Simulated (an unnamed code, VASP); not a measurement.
# MoSe2 in two plane-wave programs

Wanted: the spread between two codes on one cell, functional and k mesh. Of the first pair: The structure shown is the start of the unnamed-code relaxation below; VASP solves that cell, so the two are compared at the walk's first step.

Program: the unnamed code. Level of theory: plane waves, with VASP 6.6.1 beside it; PBEsol with D3(BJ). Results are calculated unless marked as measured.

### Step 1. Starting point

The cell holds 6 atoms: 4 Se and 2 Mo. Its edges and angles: a = 3.288 Å, b = 3.288 Å, c = 25.675 Å, α = 90.0°, β = 90.0°, γ = 120.0°. It derives from MoSe2. Vacuum lies along c.

Structure file:

```cif
data_structure
_symmetry_space_group_name_H-M 'P 1'
_symmetry_Int_Tables_number 1
_cell_length_a 3.2880
_cell_length_b 3.2880
_cell_length_c 25.6750
_cell_angle_alpha 90.000
_cell_angle_beta 90.000
_cell_angle_gamma 120.000
_cell_volume 240.38
loop_
_atom_site_label
_atom_site_type_symbol
_atom_site_fract_x
_atom_site_fract_y
_atom_site_fract_z
_atom_site_occupancy
Se1 Se 0.33333 0.66667 0.68841 1
Se2 Se 0.33333 0.66667 0.56280 1
Se3 Se 0.66667 0.33333 0.43720 1
Se4 Se 0.66667 0.33333 0.31159 1
Mo5 Mo 0.66667 0.33333 0.62561 1
Mo6 Mo 0.33333 0.66667 0.37439 1
```

### Step 2. The unnamed code: relaxation, PBEsol with D3(BJ)

The unnamed code runs on its default PAW (the set named soft_2) files.

The two programs are compared at the cell with which this relaxation starts, whose forces are those of its first step.

The input, input.yaml:

```yaml
crystal:
  lattice:
    - [3.288, 0.0, 0.0]
    - [-1.644, 2.847491528, 0.0]
    - [0.0, 0.0, 25.675]
  atoms:
    - { symbol: Se, position: [0.333333333, 0.666666667, 0.688412853] }
    - { symbol: Mo, position: [0.666666667, 0.333333333, 0.625608569] }
    - { symbol: Se, position: [0.333333333, 0.666666667, 0.562804284] }
    - { symbol: Se, position: [0.666666667, 0.333333333, 0.437195716] }
    - { symbol: Mo, position: [0.333333333, 0.666666667, 0.374391431] }
    - { symbol: Se, position: [0.666666667, 0.333333333, 0.311587147] }
kpoints:
  mp_grid: { grid: [12, 12, 1] }
scf:
  occupations: { method: fermi_dirac, width: 0.02 }
  n_extra_bands: 8
hamiltonian:
  xc: pbesol
  pseudopotentials: { kind: paw }
  dispersion: d3bj
output:
  forces: true
  write_potential: true
  volumetric_format: []
relax:
  f_tol: 0.01
  max_steps: 40
  cell: { fix: [c, alpha, beta] }
```

On the command line:

```
dft run input.yaml --threads 4 --pin off --max-ram 8192MiB --backend cpu --events-out ev --progress --plain --runs-dir out
```

Numbers of over 12 decimals in the logs are rounded to 6 here.

The program printed:

```text
scf.n_extra_bands = 8 over 46 filled bands (N_el = 92.0): the run solves 54 bands
Engine: dft, x86_64-unknown-linux-gnu
Pseudopotentials: kind: paw
Pseudopotential: Se, paw, valence charge 16, recommended cutoff 420 eV (normal), Se.paw
Pseudopotential: Mo, paw, valence charge 14, recommended cutoff 420 eV (normal), Mo.paw
Functional definition: PBEsol
  exchange = pbesol_x
  correlation = pbesol_c
Crystal: 6 atoms, lattice volume = 240.384 Å³
Basis set: ecut = 420 eV, 4765 PW (Γ), exchange–correlation on 48×48×360 points (8 copies of the dense FFT grid, shifted against one another)
Bands: 54, of which v1, the nominal top of the filled ones, is band 46 counted from 1 (45 counted from 0)
Symmetry: 12 space group operations
Space group: P-3m1 (ITA 164), of the structure as read, at distance tolerance 6.2e-5 Å
k-points: 19 of 144
Non-local potential: Se, projectors of the file, l = 0: 2, l = 1: 2, l = 2: 3, l = 3: 1
Non-local potential: Mo, projectors of the file, l = 0: 3, l = 1: 2, l = 2: 2, l = 3: 1
PAW form: soft (Blöchl's): semilocal exchange-correlation on the pseudo side does not see the compensation charge
PAW frozen core: Se, regenerated for the run's functional, and the local potential with it (the file was generated under x = pbe(κ = 0.804, μ = 0.219515), c = pbe(β = 0.066725))
PAW frozen core: Mo, regenerated for the run's functional, and the local potential with it (the file was generated under x = pbe(κ = 0.804, μ = 0.219515), c = pbe(β = 0.066725))
PAW one-centre angular grid: Se, 590 points (default); XC on 64 Gauss nodes
PAW one-centre angular grid: Mo, 590 points (default); XC on 64 Gauss nodes
Initial density: superposition of atomic densities (neutral atoms: chi_scale 0, normalization atom), corrected by the library's trained network
Initial wavefunctions: pseudopotential atomic-orbital guess
Functional: x = pbesol(κ = 0.804, μ = 0.123457), c = pbesol(β = 0.046)
SCF iter   1: F=—  HF=-31498.077093 eV  |F-HF|=—  |Δ(HF+E_count)|=         —  Δρ=4.21e-3  dr2=1.23e-1  ethr=1.77e-3  ⟨swp⟩=10.8  Hψ=4361  notcnv=0
preconditioner: auto → Resta (q_TF=auto, 2.325 Å⁻¹)  ε∞=4.3  [insulator: Δε(μ)=1.005 eV  Ē_g=7.964 eV  σ=0.020 eV  W_gap=1.00  n_scr=48 (ndim 8)  ℏωp=14.4 eV  f_vac=0.503  D(μ)=0.00/eV (n_scr^D=0)  ε∞_Penn≈4.3  vacuum switching on, ρ_ref=4.6e-3 e/Å³]
SCF iter   2: F=—  HF=-31498.073204 eV  |F-HF|=—  |Δ(HF+E_count)|=   3.89e-3  Δρ=2.47e-3  dr2=4.10e-2  ethr=1.34e-4  ⟨swp⟩=3.0  Hψ=1577  notcnv=0  defer=51
SCF iter   3: F=—  HF=-31498.070820 eV  |F-HF|=—  |Δ(HF+E_count)|=   2.38e-3  Δρ=1.56e-3  dr2=2.57e-3  ethr=4.45e-5  ⟨swp⟩=2.2  Hψ=1328  notcnv=0  defer=51
SCF iter   4: F=—  HF=-31498.072357 eV  |F-HF|=—  |Δ(HF+E_count)|=   1.54e-3  Δρ=3.16e-4  dr2=2.83e-4  ethr=2.80e-6  ⟨swp⟩=2.7  Hψ=1744  notcnv=0  defer=51
SCF iter   5: F=—  HF=-31498.072406 eV  |F-HF|=—  |Δ(HF+E_count)|=   4.96e-5  Δρ=5.73e-5  dr2=7.32e-6  ethr=3.07e-7  ⟨swp⟩=3.1  Hψ=1944  notcnv=0  defer=51
SCF iter   6: F=—  HF=-31498.072291 eV  |F-HF|=—  |Δ(HF+E_count)|=   1.16e-4  Δρ=2.76e-5  dr2=4.09e-6  ethr=7.96e-9  ⟨swp⟩=2.1  Hψ=1441  notcnv=0  defer=51
SCF iter   7: F=—  HF=-31498.072291 eV  |F-HF|=—  |Δ(HF+E_count)|=   3.90e-8  Δρ=1.47e-5  dr2=1.04e-6  ethr=4.44e-9  ⟨swp⟩=2.0  Hψ=1231  notcnv=0  defer=51
SCF iter   8: F=—  HF=-31498.072291 eV  |F-HF|=—  |Δ(HF+E_count)|=   7.84e-8  Δρ=5.12e-6  dr2=1.24e-7  ethr=1.13e-9  ⟨swp⟩=2.0  Hψ=1138  notcnv=0  defer=51
SCF iter   9: F=-31498.072291 eV  HF=-31498.072291 eV  |F-HF|=1.33e-8  |Δ(HF+E_count)|=   5.95e-8  Δρ=1.17e-6  dr2=1.10e-8  ethr=1.09e-10  ⟨swp⟩=9.8  Hψ=6785  notcnv=0
SCF 1 converged in 9 iterations: F = -31498.072291 eV  dr2 = 1.10e-8
  greatest PAW one-centre occupation: 1.000 electrons in one spin orbital (limit 2), on the Se atom at site 3 (counted from 0), in its partial waves of l = 2
relax step   1: F+E_penalty+E_count = -31498.07229097 eV  Δ(F+E_penalty+E_count) = +0.000e0 eV  max|allowed force component| = 8.383e-1 eV/Å  Δτ_max = 0.0000 Å  P = +0.239 GPa  Ω = 240.384 Å³  fix = [c, alpha, beta]  reactions: c +2.433 GPa  (9 SCF iters, dr2 threshold 1.00e-7 eV, accepted)
[...]
relax step   5: F+E_penalty+E_count = -31498.21854172 eV  Δ(F+E_penalty+E_count) = -6.617e-4 eV  max|allowed force component| = 1.677e-2 eV/Å  Δτ_max = 0.0157 Å  P = -0.037 GPa  Ω = 232.225 Å³  energy of the carried Pulay correction = +5.578e-4 eV  fix = [c, alpha, beta]  reactions: c -0.064 GPa  (8 SCF iters, dr2 threshold 4.33e-8 eV, accepted)
[...]
relax step   6: F+E_penalty+E_count = -31498.21856868 eV  Δ(F+E_penalty+E_count) = -2.696e-5 eV  max|allowed force component| = 2.341e-4 eV/Å  Δτ_max = 0.0019 Å  P = -0.004 GPa  Ω = 232.215 Å³  energy of the carried Pulay correction = +5.585e-4 eV  fix = [c, alpha, beta]  reactions: c -0.012 GPa  (5 SCF iters, dr2 threshold 1.76e-8 eV, accepted)
[...]
relax step   7: F+E_penalty+E_count = -31498.21800562 eV  Δ(F+E_penalty+E_count) = +5.631e-4 eV  max|allowed force component| = 3.207e-4 eV/Å  Δτ_max = 0.0000 Å  P = -0.003 GPa  Ω = 232.215 Å³  fix = [c, alpha, beta]  reactions: c -0.011 GPa  stress off target by 9.72e-4 GPa on what of the cell is left free  SCF on the basis re-selected at this cell (its energy is not comparable with the rows above)  (6 SCF iters)
basis re-selected at this cell: Δ(F+E_penalty+E_count) = +5.631e-4 eV, ΔP = +0.001 GPa vs the last step (what re-selecting the basis moved, of the pressure what is left beyond the Pulay correction that the steps carried, after the strain that the cell walked since its last selection, with what the two solves' SCF thresholds leave and, on support functions, any second-order correction that the steps lacked; it is no m [...]
SCF converged after 6 iterations
Free energy (F): -31498.218006 eV
Harris-Foulkes:  -31498.218006 eV  (|F-HF|=3.64e-11)
Internal energy: -31498.218006 eV  (E = F + TS)
E sigma→0 (E₀):  -31498.218006 eV
Fermi energy:    4.502870 eV
--- Per-component energies (eV) ---
  E_band       = -2401.497862
  E_kinetic    = 1364.045410
  E_local      = -116180.617982  (includes V_loc(G=0)·N_el)
  E_nonlocal   = -2079.631213
  E_hartree    = 57384.669811
  E_xc         = -782.137283
  E_vxc        = -854.564165  (∫ρ·V_xc dr)
  E_paw        = -13759.679518  (= ΣΔE_a)
  E_vpaw       = 579.934098  (= ΣTr[D̂ρ^β])
  E_aug_tail   = -0.002350  (compensation charges beyond the density's cutoff)
  E_ewald      = 42552.923219
  E_disp       = -2.240500  (pairwise vdW)
  E_core_change = 4.452400  (= ΣΔE_core)
  E_smearing   = -0.000000  (= −TS)
  E_closure    = -0.000000  (closes the sum)
  Σ components = -31498.218006   (vs F -31498.218006, Δ=0.00e0)
--- Forces (eV/Å), atoms counted from 1 ---
  atom   1  Se     0.00000000     0.00000000     0.00032073
  atom   2  Mo     0.00000000    -0.00000000     0.00002862
  atom   3  Se     0.00000000     0.00000000    -0.00007333
  atom   4  Se     0.00000000    -0.00000000     0.00007333
  atom   5  Mo     0.00000000     0.00000000    -0.00002862
  atom   6  Se     0.00000000    -0.00000000    -0.00032073
  max |Σ_I F_I| component: 6.94e-18 eV/Å
--- Stress (GPa, compression-positive) ---
        0.000972      -0.000000       0.000000
        0.000000       0.000972      -0.000000
        0.000000      -0.000000      -0.010826
  P = ⅓ Tr σ = -0.0030 GPa (-0.030 kbar)
--- Band table (eV; the first three rows and the last of 19) ---
  k-point 0: bands = [... 42 lower, 2.6341, 2.6341, 3.0326, 4.0495, 6.6756, 6.6756, 6.7697, 6.7697, ... 4 higher]
  k-point 1: bands = [... 42 lower, 2.6236, 2.8206, 3.0563, 3.9077, 6.4479, 6.4626, 6.5409, 6.6122, ... 4 higher]
  k-point 2: bands = [... 42 lower, 2.4580, 2.7969, 2.9959, 3.3897, 5.7598, 5.9775, 6.1230, 6.3140, ... 4 higher]
  k-point 18: bands = [... 42 lower, 1.5158, 1.5158, 3.5601, 3.7400, 5.3729, 5.3729, 5.7644, 6.5287, ... 4 higher]
--- Relaxed structure (6 steps of the walk, 6 accepted, 1 SCFs on fresh bases) ---
  F+E_penalty+E_count = -31498.21800562 eV   max|allowed force component| = 3.207e-4 eV/Å   (the final SCF, on the basis selected at the relaxed cell)
  cell:  # Å, volume = 232.2149 Å³
    - [3.231651, 0, 0]
    - [-1.615826, 2.798692, 0]
    - [0, 0, 25.675]
  atoms:
    - { symbol: Se, position: [0.333333, 0.666667, 0.685490] }
    - { symbol: Mo, position: [0.666667, 0.333333, 0.620426] }
    - { symbol: Se, position: [0.333333, 0.666667, 0.555315] }
    - { symbol: Se, position: [0.666667, 0.333333, 0.444685] }
    - { symbol: Mo, position: [0.333333, 0.666667, 0.379574] }
    - { symbol: Se, position: [0.666667, 0.333333, 0.314510] }
```

The job ended after 12 s (4 threads of Intel Xeon 6975P-C (Granite Rapids), shared host; peak memory 0.86 GiB).

The column dr2 measures how far the density is from self-consistency, as an energy; F and HF (Harris–Foulkes) agree once it is small.

### Step 3. VASP: single point, PBEsol with D3(BJ), start cell, pair 1

The same cell, functional, mesh and smearing now go to VASP, with its own data sets.

Lines of VASP's logs that name or quote its potential files are left out.

The input, INCAR:

```
SYSTEM = MoSe2
PREC = Accurate
ENCUT = 400
EDIFF = 1E-06
NELM = 120
ISMEAR = -1
SIGMA = 0.02
LREAL = .FALSE.
ALGO = Normal
GGA = PS
IVDW = 12
NBANDS = 32
LASPH = .TRUE.
LORBIT = 11
LWAVE = .FALSE.
LCHARG = .FALSE.
ISIF = 2
GGA_COMPAT = .FALSE.
EFERMI = MIDGAP
KPAR = 2
```

The input, POSCAR:

```
MoSe2
1.0
    3.2880000000      0.0000000000      0.0000000000
   -1.6440000000      2.8474920000      0.0000000000
    0.0000000000      0.0000000000     25.6750000000
Se Mo
4 2
Direct
    0.3333333332      0.6666666666      0.6884128530
    0.3333333332      0.6666666666      0.5628042843
    0.6666666666      0.3333333332      0.4371957157
    0.6666666666      0.3333333332      0.3115871470
    0.6666666666      0.3333333332      0.6256085686
    0.3333333332      0.6666666666      0.3743914314
```

The input, KPOINTS:

```
Automatic mesh
0
Gamma
12 12 1
0 0 0
```

Potentials, in the order of the species: Se and Mo_sv (PBE family, release 64).

On the command line:

```
mpirun -np 2 vasp_std
```

The program printed:

```text
[banner, memory and clock lines left out]
running    2 mpi-ranks, on    1 nodes
 distrk:  each k-point on    1 cores,    2 groups
 distr:  one band on    1 cores,    1 groups

 POSCAR found type information on POSCAR SeMo
 POSCAR found :  2 types and       6 ions
|                                                                             |
|               ----> ADVICE to this user running VASP <----                  |
|                                                                             |
|     You enforced a specific xc type in the INCAR file but a different       |
|     [... a line on the potential file left out ...]
|     I HOPE YOU KNOW WHAT YOU ARE DOING!                                     |
|                                                                             |

 LDA part: xc-table for (Slater+PW92), standard interpolation
 POSCAR, INCAR and KPOINTS ok, starting setup
 FFT: planning ... GRIDC
 FFT: planning ... GRID_SOFT
 FFT: planning ... GRID
 WAVECAR not read
 entering main loop
       N       E                     dE             d eps       ncg     rms          rms(c)
DAV:   1     0.361718926061E+03    0.36172E+03   -0.24745E+04  1568   0.112E+03
DAV:   2    -0.201509529813E+02   -0.38187E+03   -0.37303E+03  1544   0.296E+02
DAV:   3    -0.445801382070E+02   -0.24429E+02   -0.24160E+02  1544   0.671E+01
DAV:   4    -0.452044046714E+02   -0.62427E+00   -0.62084E+00  1544   0.107E+01
DAV:   5    -0.452206359279E+02   -0.16231E-01   -0.16213E-01  1552   0.156E+00    0.286E+01
DAV:   6    -0.437944807594E+02    0.14262E+01   -0.12998E+01  1312   0.197E+01    0.789E+00
DAV:   7    -0.435212449373E+02    0.27324E+00   -0.76966E+00  1360   0.137E+01    0.732E+00
DAV:   8    -0.431421813376E+02    0.37906E+00   -0.14042E+00  1520   0.649E+00    0.168E+00
DAV:   9    -0.431436506986E+02   -0.14694E-02   -0.12570E-01  1584   0.166E+00    0.101E+00
DAV:  10    -0.431384397456E+02    0.52110E-02   -0.25267E-02  1560   0.981E-01    0.129E-01
DAV:  11    -0.431382848081E+02    0.15494E-03   -0.10095E-03  1520   0.167E-01    0.533E-02
DAV:  12    -0.431381910936E+02    0.93714E-04   -0.27979E-04  1448   0.753E-02    0.266E-02
DAV:  13    -0.431381937910E+02   -0.26973E-05   -0.37951E-04  1488   0.777E-02    0.298E-02
DAV:  14    -0.431383519202E+02   -0.15813E-03   -0.57982E-05  1512   0.363E-02    0.737E-03
DAV:  15    -0.431384556222E+02   -0.10370E-03   -0.25079E-05  1328   0.200E-02    0.138E-02
DAV:  16    -0.431384754085E+02   -0.19786E-04   -0.83029E-06  1304   0.131E-02    0.498E-03
DAV:  17    -0.431385036069E+02   -0.28198E-04   -0.36860E-06  1152   0.653E-03    0.372E-03
DAV:  18    -0.431385173313E+02   -0.13724E-04   -0.36048E-06  1056   0.547E-03    0.202E-03
DAV:  19    -0.431385344235E+02   -0.17092E-04   -0.78845E-07   968   0.251E-03    0.746E-04
DAV:  20    -0.431385527069E+02   -0.18283E-04   -0.65736E-07   928   0.156E-03    0.594E-04
DAV:  21    -0.431385655005E+02   -0.12794E-04   -0.88633E-07  1032   0.173E-03    0.487E-04
DAV:  22    -0.431385687385E+02   -0.32379E-05   -0.18409E-07   888   0.890E-04    0.226E-04
DAV:  23    -0.431385694338E+02   -0.69531E-06   -0.41119E-08   784   0.413E-04
   1 F= -.45249773E+02 E0= -.45249773E+02  d E =-.214046E-12
```

From OUTCAR (step 3):

```text
ion  position               nearest neighbor table
   1  0.333  0.667  0.688-   5 2.49   5 2.49   5 2.49
   2  0.333  0.667  0.563-   5 2.49   5 2.49   5 2.49
   3  0.667  0.333  0.437-   6 2.49   6 2.49   6 2.49
   4  0.667  0.333  0.312-   6 2.49   6 2.49   6 2.49
   5  0.667  0.333  0.626-   2 2.49   2 2.49   1 2.49   1 2.49   2 2.49   1 2.49
   6  0.333  0.667  0.374-   3 2.49   3 2.49   4 2.49   4 2.49   3 2.49   4 2.49

  LATTYP: Found a hexagonal cell.
 ALAT       =     3.2880000000
 C/A-ratio  =     7.8086982968

 Subroutine GETGRP returns: Found 12 space group operations
 (whereof 12 operations were pure point group operations)

The static configuration has the point symmetry D_3d.

 Found     19 irreducible k-points:

   k-points           NKPTS =     19   k-points in BZ     NKDIM =     19   number of bands    NBANDS=     32

   dimension x,y,z NGX =    24 NGY =   24 NGZ =  168
   dimension x,y,z NGXF=    48 NGYF=   48 NGZF=  336

   ENCUT  =  400.0 eV  29.40 Ry    5.42 a.u.   5.36  5.36 41.87*2*pi/ulx,y,z

   NELECT =      52.0000    total number of electrons

 k-points in reciprocal lattice and weights: Automatic mesh
   0.00000000  0.00000000  0.00000000       0.007
   0.08333333  0.00000000  0.00000000       0.042
   0.16666667  0.00000000  0.00000000       0.042
   0.25000000  0.00000000  0.00000000       0.042
   0.33333333  0.00000000  0.00000000       0.042
   0.41666667  0.00000000  0.00000000       0.042
   0.50000000  0.00000000  0.00000000       0.021
   0.08333333  0.08333333  0.00000000       0.042
   0.16666667  0.08333333  0.00000000       0.083
[...]
0.33333333  0.25000000  0.00000000       0.083
   0.33333333  0.33333333  0.00000000       0.014

 average (electrostatic) potential at core
       1 -57.5952       2 -57.6140       3 -57.6140       4 -57.5952       5 -80.9392
       6 -80.9392

 E-fermi :   1.1680

 k-point     1 :       0.0000    0.0000    0.0000
  band No.  band energies     occupation
    ...
     22      -1.0345      2.00000
     23      -1.0345      2.00000
     24      -0.9081      2.00000
     25      -0.0226      2.00000
     26       0.6502      2.00000
     27       3.2380      0.00000
     28       3.2380      0.00000
     29       3.2655      0.00000
     30       3.2655      0.00000
     31       3.5756      0.00000
    ...

 k-point     2 :       0.0833    0.0000    0.0000
  band No.  band energies     occupation
    ...
     22      -1.1941      2.00000
     23      -0.9141      2.00000
     24      -0.5250      2.00000
     25      -0.0349      2.00000
     26       0.5333      2.00000
     27       2.9853      0.00000
     28       2.9926      0.00000
     29       3.1867      0.00000
     30       3.2637      0.00000
     31       3.3566      0.00000
    ...

 k-point     3 :       0.1667    0.0000    0.0000
  band No.  band energies     occupation
    ...
     22      -1.5733      2.00000
     23      -0.8883      2.00000
     24      -0.4575      2.00000
     25      -0.1693      2.00000
     26       0.1051      2.00000
     27       2.4668      0.00000
     28       2.6521      0.00000
     29       2.6913      0.00000
     30       2.9977      0.00000
     31       3.0178      0.00000
    ...

 Edisp (eV)   -2.11120

  Total      -1.24397    -1.24397     3.77655     0.00000    -0.00000    -0.00000
  in kB      -8.29114    -8.29114    25.17104     0.00000    -0.00000    -0.00000
  external pressure =        2.86 kB  Pullay stress =        0.00 kB

  energy-cutoff  :      400.00
  volume of cell :      240.38
      direct lattice vectors                 reciprocal lattice vectors
     3.288000000  0.000000000  0.000000000     0.304136253  0.175593118  0.000000000
    -1.644000000  2.847492000  0.000000000     0.000000000  0.351186237  0.000000000
     0.000000000  0.000000000 25.675000000     0.000000000  0.000000000  0.038948393

 POSITION                                       TOTAL-FORCE (eV/Angst)
 -----------------------------------------------------------------------------------
     -0.00000      1.89833     17.67500        -0.000000      0.000000      0.743582
     -0.00000      1.89833     14.45000        -0.000000      0.000000     -0.892327
      1.64400      0.94916     11.22500        -0.000000     -0.000000      0.892327
      1.64400      0.94916      8.00000         0.000000      0.000000     -0.743582
      1.64400      0.94916     16.06250        -0.000000     -0.000000     -0.045280
     -0.00000      1.89833      9.61250         0.000000      0.000000      0.045280
 -----------------------------------------------------------------------------------
    total drift:                                0.000001      0.000001     -0.000000

  FREE ENERGIE OF THE ION-ELECTRON SYSTEM (eV)
  ---------------------------------------------------
  free  energy   TOTEN  =       -45.2497732151 eV

  energy  without entropy=      -45.2497732151  energy(sigma->0) =      -45.24977322

 total charge
# of ion       s       p       d       tot
------------------------------------------
    1        1.478   2.349   0.070   3.896
    2        1.479   2.343   0.071   3.894
    3        1.479   2.343   0.071   3.894
    4        1.478   2.349   0.070   3.896
    5        2.288   6.202   4.020  12.510
    6        2.288   6.202   4.020  12.510
--------------------------------------------------
tot         10.489  21.789   8.322  40.599

[... 3 further parts left out ...]
```

This run has no spin polarisation, so a moment on Mo, if there is one, isn't seen.

[end of part 1 of 2]

[Lines on the potential files, build, host, timing and source positions are cut from VASP's logs without a mark.]

[Logs are printed without paths, hosts, clocks, repeated set-up lines and the standing remarks that a program may print on its own settings, such as how far it seeks lower states.]

[Hosts, paths, dates, database ids (printed as entryN), source tags and the programs' standing remarks are cut or masked in the printed files.]

[VASP runs that did not converge can be left out without a line of their own.]
